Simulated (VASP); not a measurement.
# Si (P6/mmm) in VASP: single point with PBE

Aim: the single point of Si with PBE.

All numbers are computed with VASP 6.6.1; they aren't measurements. Logs are shortened: lines on timing, memory, paths and dates and some standing lists are left out, and cuts for length are marked.

## 1. The cell of the first run

It takes space group P6/mmm (No. 191, hexagonal). The conventional cell has a = 2.527 Å, b = 2.527 Å, c = 2.373 Å, α = 90.00°, β = 90.00°, γ = 120.00°. Si (site symmetry 6/mmm) has 8 Si at 2.37 to 2.53 Å within 3.1 Å.

## 2. Single point, PBE

INCAR

```
SYSTEM = Si
ALGO = Normal
EDIFF = 1E-6
ENCUT = 500
GGA = PE
GGA_COMPAT = .FALSE.
ISIF = 2
ISMEAR = 1
LASPH = .TRUE.
LCHARG = .FALSE.
LREAL = .FALSE.
LWAVE = .FALSE.
NBANDS = 8
NELM = 120
PREC = Accurate
SIGMA = 0.1
```

KPOINTS

```
k-points
0
G
  12 12 11
  0 0 0
```

POSCAR

```
Si
1.0
    2.5270000000      0.0000000000      0.0000000000
   -1.2635000000      2.1884462000      0.0000000000
    0.0000000000      0.0000000000      2.3730000000
Si
1
Direct
    0.0000000000      0.0000000000      0.0000000000
```

Potentials or basis: VASP PAW PBE potentials, release 64 (Si).

The run is started by

```sh
$ cat potpaw_PBE.64/Si/POTCAR > POTCAR
$ mpirun -np 1 vasp_std > vasp.out
```

OUTCAR:

```text
SYSTEM = Si
   EDIFF = 1E-6
   ENCUT = 500
   GGA = PE
   ISIF = 2
   ISMEAR = 1
   LASPH = .TRUE.
   LREAL = .FALSE.
   NELM = 120
   PREC = Accurate

 ion  position               nearest neighbor table
   1  0.000  0.000  0.000-

  LATTYP: Found a hexagonal cell.
 ALAT       =     2.5270000000
 C/A-ratio  =     0.9390581717

  Lattice vectors:

 A1 = (   2.5270000000,   0.0000000000,   0.0000000000)
 A2 = (  -1.2635000000,   2.1884462000,   0.0000000000)
 A3 = (   0.0000000000,   0.0000000000,   2.3730000000)

Analysis of symmetry for initial positions (statically):
=====================================================================
 Subroutine PRICEL returns:
 Original cell was already a primitive cell.

 Routine SETGRP: Setting up the symmetry group for a
 hexagonal supercell.

 Subroutine GETGRP returns: Found 24 space group operations
 (whereof 24 operations were pure point group operations)
 out of a pool of 24 trial point group operations.

The static configuration has the point symmetry D_6h.

Analysis of symmetry for dynamics (positions and initial velocities):
=====================================================================
 Subroutine PRICEL returns:
 Original cell was already a primitive cell.

 Routine SETGRP: Setting up the symmetry group for a
 hexagonal supercell.

 Subroutine GETGRP returns: Found 24 space group operations
 (whereof 24 operations were pure point group operations)
 out of a pool of 24 trial point group operations.

The dynamic configuration has the point symmetry D_6h.

 Subroutine INISYM returns: Found 24 space group operations
 (whereof 24 operations are pure point group operations),
 and found     1 'primitive' translations

----------------------------------------------------------------------------------------

                                     Primitive cell

  volume of cell :      13.1232

  direct lattice vectors                    reciprocal lattice vectors
     2.527000000  0.000000000  0.000000000     0.395726157  0.228472603  0.000000000
    -1.263500000  2.188446200  0.000000000     0.000000000  0.456945206  0.000000000
     0.000000000  0.000000000  2.373000000     0.000000000  0.000000000  0.421407501

  length of vectors
     2.527000000  2.527000004  2.373000000     0.456945207  0.456945206  0.421407501

  position of ions in fractional coordinates (direct lattice)
     0.000000000  0.000000000  0.000000000

  ion indices of the primitive-cell ions
   primitive index   ion index
                 1           1

----------------------------------------------------------------------------------------

 KPOINTS: k-points

Automatic generation of k-mesh.
 Grid dimensions read from file:
 generate k-points for:   12   12   11

 Generating k-lattice:

  Cartesian coordinates                     Fractional coordinates (reciprocal lattice)
     0.032977180  0.019039384  0.000000000     0.083333333  0.000000000  0.000000000
     0.000000000  0.038078767  0.000000000     0.000000000  0.083333333  0.000000000
     0.000000000  0.000000000  0.038309773     0.000000000  0.000000000  0.090909091

  Length of vectors
     0.038078767  0.038078767  0.038309773

  Shift w.r.t. Gamma in fractional coordinates (k-lattice)
     0.000000000  0.000000000  0.000000000

 Subroutine IBZKPT returns following result:
 ===========================================

 Found    114 irreducible k-points:

 Following reciprocal coordinates:
            Coordinates               Weight
  0.000000  0.000000  0.000000      1.000000
  0.083333  0.000000  0.000000      6.000000
  0.166667  0.000000  0.000000      6.000000
  0.250000  0.000000  0.000000      6.000000
  0.333333  0.000000  0.000000      6.000000
  0.416667  0.000000  0.000000      6.000000
[... 16 lines left out ...]
  0.250000  0.000000  0.090909     12.000000
  0.333333  0.000000  0.090909     12.000000
 [... further k-points ...]
   k-points           NKPTS =    114   k-points in BZ     NKDIM =    114   number of bands    NBANDS=      8
   number of dos      NEDOS =    301   number of ions     NIONS =      1
   total plane-waves  NPLWV =   5832
   dimension x,y,z NGX =    18 NGY =   18 NGZ =   18
   dimension x,y,z NGXF=    36 NGYF=   36 NGZF=   36
   ions per type =               1
   NGX,Y,Z   is equivalent  to a cutoff of  11.84, 11.84, 12.61 a.u.
   NGXF,Y,Z  is equivalent  to a cutoff of  23.68, 23.68, 25.22 a.u.
 SYSTEM =  Si
   PREC   = accura    normal or accurate (medium, high low for compatibility)
   ISTART =      0    job   : 0-new  1-cont  2-samecut
   ICHARG =      2    charge: 1-file 2-atom 10-const
   ISPIN  =      1    spin polarized calculation?
   LNONCOLLINEAR =      F non collinear calculations
   LSORBIT =      F    spin-orbit coupling
   LASPH  =      T    aspherical Exc in radial PAW
   ENCUT  =  500.0 eV  36.75 Ry    6.06 a.u.   4.61  4.61  4.33*2*pi/ulx,y,z
   NELM   =    120;   NELMIN=  2; NELMDL= -5     # of ELM steps
   EDIFF  = 0.1E-05   stopping-criterion for ELM
   LREAL  =      F    real-space projection
   EDIFFG = 0.1E-04   stopping-criterion for IOM
   NSW    =      0    number of steps for IOM
   IBRION =     -1    ionic relax: 0-MD 1-quasi-New 2-CG
   NFREE  =      0    steps in history (QN), initial steepest desc. (CG)
   ISIF   =      2    stress and relaxation
   ISYM   =      2    0-nonsym 1-usesym 2-fastsym
   POTIM  = 0.5000    time-step for ionic-motion
   TEBEG  =    0.0;   TEEND  =   0.0 temperature during run
   PSTRESS=    0.0 pullay stress
   NELECT =       4.0000    total number of electrons
   NUPDOWN=      -1.0000    fix difference up-down
   EMIN   =  10.00;   EMAX   =-10.00  energy-range for DOS
   EFERMI =   0.00;   METHOD = LEGACY
   ISMEAR =     1;   SIGMA  =   0.10  broadening in eV -4-tet -1-fermi 0-gaus
   EFERMI_NEDOS =   21; number of points for ismear=-14 and -15
   IALGO  =     38    algorithm
   IMIX   =      4    mixing-type and parameters
     AMIX     =   0.40;   BMIX     =  1.00
     AMIX_MAG =   1.60;   BMIX_MAG =  1.00
  volume/ion in A,a.u.               =      13.12        88.56
  Fermi-wavevector in a.u.,A,eV,Ry     =   1.101747  2.082000 16.515384  1.213846
  Thomas-Fermi vector in A             =   2.238179
   LORBIT       =      0    0 simple, 1 ext, 2 COOP (PROOUT), +10 PAW based schemes
   GGA     = PE    functional components
   LHFCALC =     F    Hartree Fock is set to
   AEXX    =    0.0000 exact exchange contribution
   IVDW    =     0    specifies the selected vdW correction
   LEPSILON=     F    determine dielectric tensor
   LRPA    =     F    only Hartree local field effects (RPA)
 non-spin polarized calculation
 Methfessel and Paxton  Order N= 1 SIGMA  =   0.10
  energy-cutoff  :      500.00
  volume of cell :       13.12
 maximum number of plane-waves:       345
   NGX =  9   NGY =  9   NGZ =  9

 number of electron       3.9999999 magnetization

 Free energy of the ion-electron system (eV)
  ---------------------------------------------------
  ext. energy  EPLUGINS =         0.00000000
  ---------------------------------------------------
  free energy    TOTEN  =        -5.01186808 eV

  energy without entropy =       -5.01127738  energy(sigma->0) =       -5.01167118

 E-fermi :  11.2229     XC(G=0): -11.5251

 val. band max:       11.2193411257   @ k =   0.3333   0.2500   0.4545
 cond. band min:      11.2512334659   @ k =   0.2500   0.0833   0.1818
 fundamental gap:      0.0318923402
 Fermi energy:        11.2228849235

 k-point     1 :       0.0000    0.0000    0.0000
  band No.  band energies     occupation
      1      -3.9696      2.00000
      2      18.8041      0.00000
      3      20.1046      0.00000
      4      22.8030      0.00000
      5      22.8030      0.00000
      6      23.9082      0.00000
      7      23.9082      0.00000
      8      29.5210      0.00000

 k-point     2 :       0.0833    0.0000    0.0000
  band No.  band energies     occupation
      1      -3.7594      2.00000
      2      18.1481      0.00000
      3      20.2797      0.00000
      4      20.9625      0.00000
      5      21.3080      0.00000
      6      24.3671      0.00000
      7      25.7631      0.00000
      8      31.5947      0.00000

 k-point     3 :       0.1667    0.0000    0.0000
  band No.  band energies     occupation
      1      -3.1301      2.00000
      2      15.5570      0.00000
      3      19.6496      0.00000
      4      19.7266      0.00000
      5      20.8045      0.00000
      6      24.6270      0.00000
      7      28.4169      0.00000
      8      34.2356      0.00000

 k-point     4 :       0.2500    0.0000    0.0000
  band No.  band energies     occupation
      1      -2.0864      2.00000
      2      12.2217     -0.00000
      3      18.4841      0.00000
      4      18.9306      0.00000
      5      21.6769      0.00000
      6      25.3018      0.00000
      7      31.4153      0.00000
      8      33.8168      0.00000

 k-point     5 :       0.3333    0.0000    0.0000
  band No.  band energies     occupation
      1      -0.6359      2.00000
      2       8.9975      2.00000
      3      17.5955      0.00000
      4      18.3371      0.00000
      5      22.8895      0.00000
      6      26.5260      0.00000
      7      31.1871      0.00000
      8      34.6564      0.00000
[... 177 lines left out ...]
 k-point    22 :       0.1667    0.0000    0.0909
  band No.  band energies     occupation
      1      -2.9207      2.00000
      2      15.1690      0.00000
      3      17.7053      0.00000
      4      19.8991      0.00000
      5      21.9802      0.00000
      6      26.2247      0.00000
      7      28.5648      0.00000
      8      33.6459      0.00000

 k-point    23 :       0.2500    0.0000    0.0909
  band No.  band energies     occupation
      1      -1.8781      2.00000
      2      12.3374     -0.00000
      3      17.5053      0.00000
      4      18.6588      0.00000
      5      21.3423      0.00000
      6      27.4572      0.00000
      7      31.5375      0.00000
      8      31.6800      0.00000

 k-point    24 :       0.3333    0.0000    0.0909
  band No.  band energies     occupation
      1      -0.4292      2.00000
      2       9.1743      2.00000
      3      17.7193      0.00000
      4      17.7715      0.00000
      5      21.4598      0.00000
      6      28.7793      0.00000
      7      29.1700      0.00000
      8      34.6051      0.00000

 [... further k-points ...]
[... 5 lines left out ...]
  --------------------------------------------------------------------------------------
  -------------------------------------------------------------------------------------
  Total        1.4370236      1.4370236      2.1374466      0.0000000     -0.0000000      0.0000000
  in kB      175.4428307    175.4428315    260.9558235      0.0000000     -0.0000000      0.0000000
  external PRESSURE =     203.9471619 kB  Pullay stress =       0.0000000 kB

 VOLUME and BASIS-vectors are now :
 -----------------------------------------------------------------------------
  energy-cutoff  :      500.00
  volume of cell :       13.12
      direct lattice vectors                 reciprocal lattice vectors
     2.527000000  0.000000000  0.000000000     0.395726157  0.228472603  0.000000000
    -1.263500000  2.188446200  0.000000000     0.000000000  0.456945206  0.000000000
     0.000000000  0.000000000  2.373000000     0.000000000  0.000000000  0.421407501

 POSITION                                       TOTAL-FORCE (eV/Angst)
 -----------------------------------------------------------------------------------
      0.00000      0.00000      0.00000        -0.000000      0.000000      0.000000
 -----------------------------------------------------------------------------------
    total drift:                                0.000000      0.000000      0.000000

  FREE ENERGIE OF THE ION-ELECTRON SYSTEM (eV)
  ---------------------------------------------------
  free  energy   TOTEN  =        -5.0118680848 eV

  energy  without entropy=       -5.0112773772  energy(sigma->0) =       -5.01167118
```

It took 13 s on 1 thread of Intel Xeon 8259CL, shared host; peak memory 0.12 GiB.

What came out:

```yaml
Free_energy: -5.0119 eV
Pressure: 20.4 GPa
Band_gap_on_the_k_mesh: zero (band 2 reaches 18.80 eV, above the bottom of band 3 at 6.04 eV)
```
